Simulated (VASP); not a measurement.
# Zn5Cd2S8 (a cell with a defect) in VASP: a series of runs

The runs below take Zn5Cd2S8 (a cell with a defect) through single point, with PBE.

Everything below comes from runs of VASP 6.6.1. Logs are shortened: lines on timing, memory, paths and dates and some standing lists are left out, and cuts for length are marked.

## 1. The crystal as given

The cell holds a defect, 15 atoms: a = 7.868 Å, b = 7.868 Å, c = 7.868 Å, α = 60.00°, β = 60.00°, γ = 60.00°.

## 2. Single point, PBE

INCAR

```
SYSTEM = Zn5Cd2S8
PREC = Accurate
ENCUT = 520
EDIFF = 1E-6
ISMEAR = 0
SIGMA = 0.05
LREAL = Auto
LASPH = .True.
NELM = 100
ALGO = Fast
ISIF = 2
LWAVE = .False.
LCHARG = .False.
GGA = PE
NBANDS = 79
```

KPOINTS

```
Automatic mesh
0
Gamma
  4 4 4
  0 0 0
```

POSCAR

```
Zn5Cd2S8
1.0
   -5.5631914295      5.5631914295      0.0000000000
    0.0000000000      5.5631914295     -5.5631914295
   -5.5631914295      0.0000000000     -5.5631914295
Zn Cd S
5 2 8
Direct
   -0.0055990344      0.4967906525      0.0088333290
   -0.1012923080     -0.0464486084      0.5097132709
    0.5113263737      0.4984141810     -0.0085016848
    0.0184907353      0.4657201775      0.4962988484
    0.4837385221      0.0173623362      0.0150187174
    0.0060887712      0.0131192681     -0.0286833560
    0.4949992347      0.5377164417      0.4938250885
    0.6257839667      0.6459804674      0.1029506188
    0.1567309899      0.1137389407      0.5861215709
    0.5750715287      0.1420774406      0.6526572105
    0.1386607867      0.6092467863      0.1207131749
    0.1001869174      0.6182825171      0.6346031850
    0.6100469565      0.1352097999      0.1327002691
    0.6552824123      0.6279806374      0.6277651137
    0.1054845060      0.1248088456      0.1559846557
```

Potentials or basis: VASP PAW PBE potentials, release 64 (Zn, Cd, S).

Run with:

```bash
cat potpaw_PBE.64/Zn/POTCAR potpaw_PBE.64/Cd/POTCAR potpaw_PBE.64/S/POTCAR > POTCAR
mpirun -np 1 vasp_std > vasp.out
```

OUTCAR:

```text
SYSTEM = Zn5Cd2S8
   PREC = Accurate
   ENCUT = 520
   EDIFF = 1E-6
   ISMEAR = 0
   LREAL = Auto
   LASPH = .True.
   NELM = 100
   ISIF = 2
   GGA = PE

 ion  position               nearest neighbor table
   1  0.994  0.497  0.009-  11 2.37   8 2.38  15 2.39  12 2.41
   2  0.899  0.954  0.510-  10 2.23  12 2.28  15 2.47
   3  0.511  0.498  0.991-  13 2.34  14 2.35  11 2.40   8 2.40
   4  0.018  0.466  0.496-   9 2.27  14 2.36  12 2.41  11 2.42
   5  0.484  0.017  0.015-  13 2.32  10 2.34   8 2.40  15 2.43
   6  0.006  0.013  0.971-   9 2.48  13 2.55  15 2.57  11 2.60
   7  0.495  0.538  0.494-  14 2.49   8 2.52  12 2.56  10 2.57
   8  0.626  0.646  0.103-   1 2.38   5 2.40   3 2.40   7 2.52
   9  0.157  0.114  0.586-   4 2.27   6 2.48
  10  0.575  0.142  0.653-   2 2.23   5 2.34   7 2.57
  11  0.139  0.609  0.121-   1 2.37   3 2.40   4 2.42   6 2.60
  12  0.100  0.618  0.635-   2 2.28   1 2.41   4 2.41   7 2.56
  13  0.610  0.135  0.133-   5 2.32   3 2.34   6 2.55
  14  0.655  0.628  0.628-   3 2.35   4 2.36   7 2.49
  15  0.105  0.125  0.156-   1 2.39   5 2.43   2 2.47   6 2.57

  LATTYP: Found a face centered cubic cell.
 ALAT       =    11.1263828590

  Lattice vectors:

 A1 = (  -5.5631914295,   5.5631914295,   0.0000000000)
 A2 = (   0.0000000000,   5.5631914295,  -5.5631914295)
 A3 = (  -5.5631914295,   0.0000000000,  -5.5631914295)

Analysis of symmetry for initial positions (statically):
=====================================================================
 Subroutine PRICEL returns:
 Original cell was already a primitive cell.

 Routine SETGRP: Setting up the symmetry group for a
 face centered cubic supercell.

 Subroutine GETGRP returns: Found  1 space group operations
 (whereof  1 operations were pure point group operations)
 out of a pool of 48 trial point group operations.

The static configuration has the point symmetry C_1 .

Analysis of symmetry for dynamics (positions and initial velocities):
=====================================================================
 Subroutine PRICEL returns:
 Original cell was already a primitive cell.

 Routine SETGRP: Setting up the symmetry group for a
 face centered cubic supercell.

 Subroutine GETGRP returns: Found  1 space group operations
 (whereof  1 operations were pure point group operations)
 out of a pool of 48 trial point group operations.

The dynamic configuration has the point symmetry C_1 .

 Subroutine INISYM returns: Found  1 space group operations
 (whereof  1 operations are pure point group operations),
 and found     1 'primitive' translations

----------------------------------------------------------------------------------------

                                     Primitive cell

  volume of cell :     344.3515

  direct lattice vectors                    reciprocal lattice vectors
    -5.563191429  5.563191429  0.000000000    -0.089876469  0.089876469  0.089876469
     0.000000000  5.563191429 -5.563191429     0.089876469  0.089876469 -0.089876469
    -5.563191429  0.000000000 -5.563191429    -0.089876469 -0.089876469 -0.089876469

  length of vectors
     7.867540770  7.867540770  7.867540770     0.155670610  0.155670610  0.155670610

  position of ions in fractional coordinates (direct lattice)
     0.994400966  0.496790653  0.008833329
     0.898707692  0.953551392  0.509713271
     0.511326374  0.498414181  0.991498315
     0.018490735  0.465720178  0.496298848
     0.483738522  0.017362336  0.015018717
     0.006088771  0.013119268  0.971316644
     0.494999235  0.537716442  0.493825089
     0.625783967  0.645980467  0.102950619
     0.156730990  0.113738941  0.586121571
     0.575071529  0.142077441  0.652657211
     0.138660787  0.609246786  0.120713175
     0.100186917  0.618282517  0.634603185
     0.610046956  0.135209800  0.132700269
     0.655282412  0.627980637  0.627765114
     0.105484506  0.124808846  0.155984656

  ion indices of the primitive-cell ions
   primitive index   ion index
                 1           1
                 2           2
                 3           3
                 4           4
                 5           5
                 6           6
                 7           7
                 8           8
                 9           9
                10          10
                11          11
                12          12
                13          13
                14          14
                15          15

----------------------------------------------------------------------------------------

 KPOINTS: Automatic mesh

Automatic generation of k-mesh.
 Grid dimensions read from file:
 generate k-points for:    4    4    4

 Generating k-lattice:

  Cartesian coordinates                     Fractional coordinates (reciprocal lattice)
    -0.022469117  0.022469117  0.022469117     0.250000000  0.000000000  0.000000000
     0.022469117  0.022469117 -0.022469117     0.000000000  0.250000000  0.000000000
    -0.022469117 -0.022469117 -0.022469117     0.000000000  0.000000000  0.250000000

  Length of vectors
     0.038917653  0.038917653  0.038917653

  Shift w.r.t. Gamma in fractional coordinates (k-lattice)
     0.000000000  0.000000000  0.000000000

 Subroutine IBZKPT returns following result:
 ===========================================

 Found     36 irreducible k-points:

 Following reciprocal coordinates:
            Coordinates               Weight
  0.000000  0.000000  0.000000      1.000000
  0.250000  0.000000  0.000000      2.000000
  0.000000  0.250000  0.000000      2.000000
  0.000000  0.000000  0.250000      2.000000
  0.250000  0.250000  0.250000      2.000000
  0.500000  0.000000  0.000000      1.000000
[... 16 lines left out ...]
  0.250000  0.500000  0.500000      2.000000
  0.500000  0.000000  0.250000      2.000000
 [... further k-points ...]
   k-points           NKPTS =     36   k-points in BZ     NKDIM =     36   number of bands    NBANDS=     79
   number of dos      NEDOS =    301   number of ions     NIONS =     15
   total plane-waves  NPLWV = 216000
   dimension x,y,z NGX =    60 NGY =   60 NGZ =   60
   dimension x,y,z NGXF=   120 NGYF=  120 NGZF=  120
   ions per type =               5   2   8
   NGX,Y,Z   is equivalent  to a cutoff of  12.68, 12.68, 12.68 a.u.
   NGXF,Y,Z  is equivalent  to a cutoff of  25.36, 25.36, 25.36 a.u.
 SYSTEM =  Zn5Cd2S8
   PREC   = accura    normal or accurate (medium, high low for compatibility)
   ISTART =      0    job   : 0-new  1-cont  2-samecut
   ICHARG =      2    charge: 1-file 2-atom 10-const
   ISPIN  =      1    spin polarized calculation?
   LNONCOLLINEAR =      F non collinear calculations
   LSORBIT =      F    spin-orbit coupling
   LASPH  =      T    aspherical Exc in radial PAW
   ENCUT  =  520.0 eV  38.22 Ry    6.18 a.u.  14.63 14.63 14.63*2*pi/ulx,y,z
   NELM   =    100;   NELMIN=  2; NELMDL= -5     # of ELM steps
   EDIFF  = 0.1E-05   stopping-criterion for ELM
   LREAL  =      T    real-space projection
   EDIFFG = 0.1E-04   stopping-criterion for IOM
   NSW    =      0    number of steps for IOM
[... 5 lines left out ...]
   TEBEG  =    0.0;   TEEND  =   0.0 temperature during run
   PSTRESS=    0.0 pullay stress
   NELECT =     132.0000    total number of electrons
   NUPDOWN=      -1.0000    fix difference up-down
   EMIN   =  10.00;   EMAX   =-10.00  energy-range for DOS
   EFERMI =   0.00;   METHOD = LEGACY
   ISMEAR =     0;   SIGMA  =   0.05  broadening in eV -4-tet -1-fermi 0-gaus
   EFERMI_NEDOS =   21; number of points for ismear=-14 and -15
   IALGO  =     68    algorithm
   IMIX   =      4    mixing-type and parameters
     AMIX     =   0.40;   BMIX     =  1.00
     AMIX_MAG =   1.60;   BMIX_MAG =  1.00
  volume/ion in A,a.u.               =      22.96       154.92
  Fermi-wavevector in a.u.,A,eV,Ry     =   1.189229  2.247317 19.242250  1.414265
  Thomas-Fermi vector in A             =   2.325341
   LORBIT       =      0    0 simple, 1 ext, 2 COOP (PROOUT), +10 PAW based schemes
   GGA     = PE    functional components
   LHFCALC =     F    Hartree Fock is set to
   AEXX    =    0.0000 exact exchange contribution
   IVDW    =     0    specifies the selected vdW correction
   LEPSILON=     F    determine dielectric tensor
   LRPA    =     F    only Hartree local field effects (RPA)
 non-spin polarized calculation
 RMM-DIIS sequential band-by-band and
 Gauss-broadening in eV      SIGMA  =   0.05
  energy-cutoff  :      520.00
  volume of cell :      344.35
 maximum number of plane-waves:      9308
 NGX is ok and might be reduce to    60
   NGX = 29   NGY = 29   NGZ = 29

 number of electron     131.9999989 magnetization

 Free energy of the ion-electron system (eV)
  ---------------------------------------------------
  ext. energy  EPLUGINS =         0.00000000
  ---------------------------------------------------
  free energy    TOTEN  =       -47.34449151 eV

  energy without entropy =      -47.33261607  energy(sigma->0) =      -47.33855379

 E-fermi :   1.1040     XC(G=0):  -9.1180

 val. band max:        1.1009346984   @ k =   0.5000   0.2500   0.0000
 cond. band min:       1.1068828465   @ k =   0.5000   0.0000   0.5000
 fundamental gap:      0.0059481481
 Fermi energy:         1.1040468713

 k-point     1 :       0.0000    0.0000    0.0000
  band No.  band energies     occupation
      1     -11.4102      2.00000
      2     -10.7968      2.00000
      3     -10.6740      2.00000
      4     -10.6349      2.00000
      5     -10.5318      2.00000
      6     -10.3715      2.00000
[... 70 lines left out ...]
     77       5.6657      0.00000
     78       7.5662      0.00000
[... 1861 lines left out ...]
     77       6.9068      0.00000
     78       7.1602      0.00000

 [... further k-points ...]

 [bands above 78 left out]

------------------------ aborting loop because EDIFF is reached ----------------------------------------

  FORCE on cell =-STRESS in cart. coord.  units (eV):
  Direction    XX          YY          ZZ          XY          YZ          ZX
  --------------------------------------------------------------------------------------
  -------------------------------------------------------------------------------------
  Total       -1.4182601     -3.7494710     -1.7974141      0.6763028     -0.9261293      0.1040468
  in kB       -6.5987924    -17.4453052     -8.3628966      3.1466594     -4.3090365      0.4841027
  external PRESSURE =     -10.8023314 kB  Pullay stress =       0.0000000 kB

 VOLUME and BASIS-vectors are now :
 -----------------------------------------------------------------------------
  energy-cutoff  :      520.00
  volume of cell :      344.35
      direct lattice vectors                 reciprocal lattice vectors
    -5.563191429  5.563191429  0.000000000    -0.089876469  0.089876469  0.089876469
     0.000000000  5.563191429 -5.563191429     0.089876469  0.089876469 -0.089876469
    -5.563191429  0.000000000 -5.563191429    -0.089876469 -0.089876469 -0.089876469

 POSITION                                       TOTAL-FORCE (eV/Angst)
 -----------------------------------------------------------------------------------
     -5.58118      8.29578     -2.81288         0.003816     -0.055622     -0.033488
     -7.83532     10.30447     -8.14042        -0.217835      0.737712     -0.057080
     -8.36050      5.61738     -8.28867         0.038338     -0.006200      0.028747
     -2.86387      2.69376     -5.35190         0.060866     -0.030418     -0.059370
     -2.77468      2.78772     -0.18014         0.005680     -0.064307      0.027640
     -5.43749      0.10686     -5.47661         0.030017     -0.053216      0.031635
     -5.50102      5.74520     -5.73866        -0.082713     -0.056171      0.034397
     -4.05409      7.07507     -4.16645         0.010947     -0.061785      0.011632
     -4.13263      1.50468     -3.89346         0.015079      0.008998     -0.008412
     -6.83009      3.98964     -4.42126         0.097409     -0.213736      0.106402
     -1.44295      4.16075     -4.06091        -0.006982     -0.039594     -0.014016
     -4.08778      3.99698     -6.97004        -0.048197     -0.017602     -0.009534
     -4.13204      4.14601     -1.49043         0.066517     -0.050091      0.001925
     -7.13784      7.13904     -6.98595         0.036469     -0.017537     -0.024905
     -1.45460      1.28117     -1.56211        -0.009409     -0.080430     -0.035574
 -----------------------------------------------------------------------------------
    total drift:                               -0.006595      0.001435     -0.002858

  FREE ENERGIE OF THE ION-ELECTRON SYSTEM (eV)
  ---------------------------------------------------
  free  energy   TOTEN  =       -47.3444915074 eV

  energy  without entropy=      -47.3326160749  energy(sigma->0) =      -47.33855379
```

It took 23 min on 1 thread of Intel Xeon 6975P-C (Granite Rapids), shared host; peak memory 0.86 GiB.

What came out:

```
Free energy            : -47.3445 eV
Pressure               : -1.1 GPa
Largest force          : 0.771 eV/Å
Band gap on the k mesh : none (metal or under the smearing width)
```

Forces on the atoms (eV/Å):
```
Zn   0.004 -0.056 -0.033
Zn  -0.218  0.738 -0.057
Zn   0.038 -0.006  0.029
Zn   0.061 -0.030 -0.059
Zn   0.006 -0.064  0.028
Cd   0.030 -0.053  0.032
Cd  -0.083 -0.056  0.034
S    0.011 -0.062  0.012
S    0.015  0.009 -0.008
S    0.097 -0.214  0.106
S   -0.007 -0.040 -0.014
S   -0.048 -0.018 -0.010
S    0.067 -0.050  0.002
S    0.036 -0.018 -0.025
S   -0.009 -0.080 -0.036
```

## 3. Single point, PBE

INCAR

```
ALGO = Fast
EDIFF = 1E-7
ENCUT = 520
GGA = PE
ISIF = 2
ISMEAR = 0
LASPH = T
LCHARG = F
LREAL = Auto
LWAVE = F
NBANDS = 79
NELM = 100
PREC = Accurate
SIGMA = 0.05
```

KPOINTS

```
k-points
0
Gamma
  4 4 4
```

POSCAR

```
Zn5Cd2S8
1.0
   -5.5631914295      5.5631914295      0.0000000000
    0.0000000000      5.5631914295     -5.5631914295
   -5.5631914295      0.0000000000     -5.5631914295
Zn Cd S
5 2 8
Direct
   -0.0021466096      0.4962913887     -0.0005047462
   -0.2238369856     -0.1213684642      0.5690366834
    0.5063954810      0.4962662233     -0.0006179906
    0.0271625562      0.4551030703      0.4908300451
    0.4788034950      0.0288297647      0.0132992907
    0.0057034708      0.0184055324     -0.0297035437
    0.4777807008      0.5650299005      0.4793973987
    0.6260294193      0.6549507681      0.0928906558
    0.1558412129      0.1066153318      0.5828069268
    0.5906186299      0.1659320035      0.6518228873
    0.1356864148      0.6127487330      0.1159132322
    0.0883208867      0.6266241319      0.6264864411
    0.6104421433      0.1340303510      0.1408331009
    0.6587649457      0.6264823967      0.6263921607
    0.1144341352      0.1340592014      0.1411173802
```

Potentials or basis: VASP PAW PBE potentials, release 64 (Zn, Cd, S).

Run with:

```bash
cat potpaw_PBE.64/Zn/POTCAR potpaw_PBE.64/Cd/POTCAR potpaw_PBE.64/S/POTCAR > POTCAR
mpirun -np 1 vasp_std > vasp.out
```

Wall time 19 min (1 thread of Intel Xeon Platinum 8488C (Sapphire Rapids), shared host); peak memory 0.87 GiB.

The run converged. Its results:

```yaml
Free_energy: -46.8859 eV
Pressure: -0.7 GPa
Largest_force: 0.064 eV/Å
Band_gap_on_the_k_mesh: none (metal or under the smearing width)
```

Forces in eV/Å, atoms in the order of the input:
```
Zn  -0.004  0.000  0.012
Zn   0.010  0.012 -0.015
Zn   0.000 -0.004  0.011
Zn   0.024  0.023  0.012
Zn   0.036  0.036 -0.013
Cd   0.019  0.019  0.025
Cd   0.041  0.043 -0.023
S   -0.002 -0.002  0.016
S   -0.019 -0.011  0.026
S   -0.035 -0.045  0.020
S   -0.018 -0.018 -0.006
S   -0.023  0.001 -0.009
S    0.000 -0.028 -0.026
S    0.000 -0.025 -0.005
S   -0.029 -0.001 -0.027
```

Stress tensor (GPa, compression positive):
```
-0.92  0.91 -0.28
 0.91 -0.92 -0.27
-0.28 -0.27 -0.35
```

Levels at points of the mesh, in eV from the Fermi level:
| k point | band 62 | band 63 | band 64 | band 65 | band 66 | band 67 | band 68 | band 69 | band 70 | band 71 |
| --- | --- | --- | --- | --- | --- | --- | --- | --- | --- | --- |
| (0.00, 0.00, 0.00) | -0.40 | -0.22 | -0.04 | 0.02 | 0.26 | 0.37 | 1.74 | 2.70 | 2.97 | 3.51 |
| (0.50, 0.00, 0.00) | -0.77 | -0.70 | -0.28 | -0.11 | -0.04 | 0.13 | 3.23 | 3.45 | 3.90 | 4.13 |
| (0.00, 0.50, 0.00) | -0.78 | -0.37 | -0.33 | -0.25 | 0.09 | 0.19 | 3.03 | 3.37 | 3.76 | 4.08 |
| (0.00, 0.00, 0.50) | -0.88 | -0.51 | -0.42 | -0.16 | -0.16 | 0.22 | 2.69 | 3.38 | 3.94 | 4.38 |
| (0.50, 0.50, 0.50) | -0.77 | -0.70 | -0.28 | -0.11 | -0.04 | 0.13 | 3.22 | 3.45 | 3.90 | 4.13 |
| (0.50, 0.50, 0.00) | -0.84 | -0.65 | -0.57 | -0.40 | -0.14 | 0.00 | 3.71 | 4.19 | 4.32 | 4.51 |
| (0.00, 0.50, 0.50) | -0.78 | -0.57 | -0.56 | -0.49 | -0.39 | 0.09 | 3.50 | 4.02 | 4.43 | 4.73 |
| (0.50, 0.00, 0.50) | -0.84 | -0.65 | -0.57 | -0.41 | -0.14 | 0.00 | 3.71 | 4.19 | 4.32 | 4.51 |

## 4. Single point, PBE

INCAR

```
PREC = Accurate
ENCUT = 520
EDIFF = 1E-6
ISMEAR = 0
SIGMA = 0.05
LREAL = Auto
LASPH = T
NELM = 100
ALGO = Fast
ISIF = 2
LWAVE = F
LCHARG = T
GGA = PE
LELF = T
LVHAR = T
NBANDS = 79
```

KPOINTS

```
regular mesh
0
Gamma
  4 4 4
```

POSCAR

```
Zn5Cd2S8
1.0
   -5.5631914295      5.5631914295      0.0000000000
    0.0000000000      5.5631914295     -5.5631914295
   -5.5631914295      0.0000000000     -5.5631914295
Zn Cd S
5 2 8
Direct
   -0.0013802329      0.4984560634     -0.0084303229
   -0.3618443704     -0.0466064314      0.5096131485
    0.5000490339      0.4967119207      0.0087296115
    0.0197282444      0.4656765874      0.4962692791
    0.4835886081      0.0173733011      0.0151628793
    0.0095972789      0.0130562647     -0.0287228117
    0.4733117732      0.5379067102      0.4937998332
    0.6251507869      0.6460407745      0.1029136795
    0.1444101844      0.1136702751      0.5860904737
    0.6293975400      0.1422575531      0.6527406159
    0.1314324717      0.6092161384      0.1206789320
    0.0888105337      0.6282011044      0.6278189497
    0.6138339914      0.1247120486      0.1558405838
    0.6471637810      0.6180716669      0.6345154656
    0.1217502595      0.1352561762      0.1329794255
```

Run with:

```bash
cat potpaw_PBE.64/Zn/POTCAR potpaw_PBE.64/Cd/POTCAR potpaw_PBE.64/S/POTCAR > POTCAR
mpirun -np 1 vasp_std > vasp.out
```

It took 19 min on 1 thread of Intel Xeon Platinum 8488C (Sapphire Rapids), shared host; peak memory 0.87 GiB.

The run converged. Its results:

| Quantity | Value |
| --- | --- |
| Free energy | -47.3427 eV |
| Pressure | -1.1 GPa |
| Largest force | 0.777 eV/Å |
| Band gap on the k mesh | none (metal or under the smearing width) |

Forces on the atoms (eV/Å):
```
Zn  -0.006  0.039  0.029
Zn   0.742 -0.223 -0.059
Zn  -0.056  0.003 -0.033
Zn  -0.030  0.060 -0.059
Zn  -0.064  0.008  0.029
Cd  -0.052  0.030  0.031
Cd  -0.056 -0.082  0.035
S   -0.063  0.010  0.011
S    0.006  0.018 -0.009
S   -0.216  0.097  0.107
S   -0.041 -0.008 -0.014
S   -0.017  0.037 -0.026
S   -0.079 -0.007 -0.034
S   -0.019 -0.048 -0.008
S   -0.050  0.066  0.001
```

Stress tensor (GPa, compression positive):
```
-1.75  0.31 -0.43
 0.31 -0.66  0.05
-0.43  0.05 -0.84
```

Levels at points of the mesh, in eV from the Fermi level:
```
           k point  band 62  band 63  band 64  band 65  band 66  band 67  band 68  band 69  band 70  band 71
(0.00, 0.00, 0.00)    -0.38    -0.31    -0.22     0.15     0.23     0.32     1.89     3.01     3.34     3.42
(0.50, 0.00, 0.00)    -0.73    -0.70    -0.41    -0.28     0.05     0.12     2.90     3.70     3.95     4.37
(0.00, 0.50, 0.00)    -0.79    -0.60    -0.29    -0.24     0.02     0.19     3.29     3.38     4.00     4.21
(0.00, 0.00, 0.50)    -0.85    -0.70    -0.32    -0.23    -0.06     0.13     3.26     3.53     4.19     4.33
(0.50, 0.50, 0.50)    -0.91    -0.75    -0.29    -0.05     0.02     0.07     3.28     3.69     4.09     4.44
(0.50, 0.50, 0.00)    -0.80    -0.77    -0.70    -0.47    -0.14     0.00     3.83     4.33     4.47     4.62
(0.00, 0.50, 0.50)    -0.79    -0.74    -0.53    -0.50    -0.23     0.04     3.81     4.24     4.50     4.71
(0.50, 0.00, 0.50)    -0.87    -0.67    -0.54    -0.40    -0.17    -0.11     4.02     4.28     4.44     4.58
```

(Part 1 of 2 ends here.)
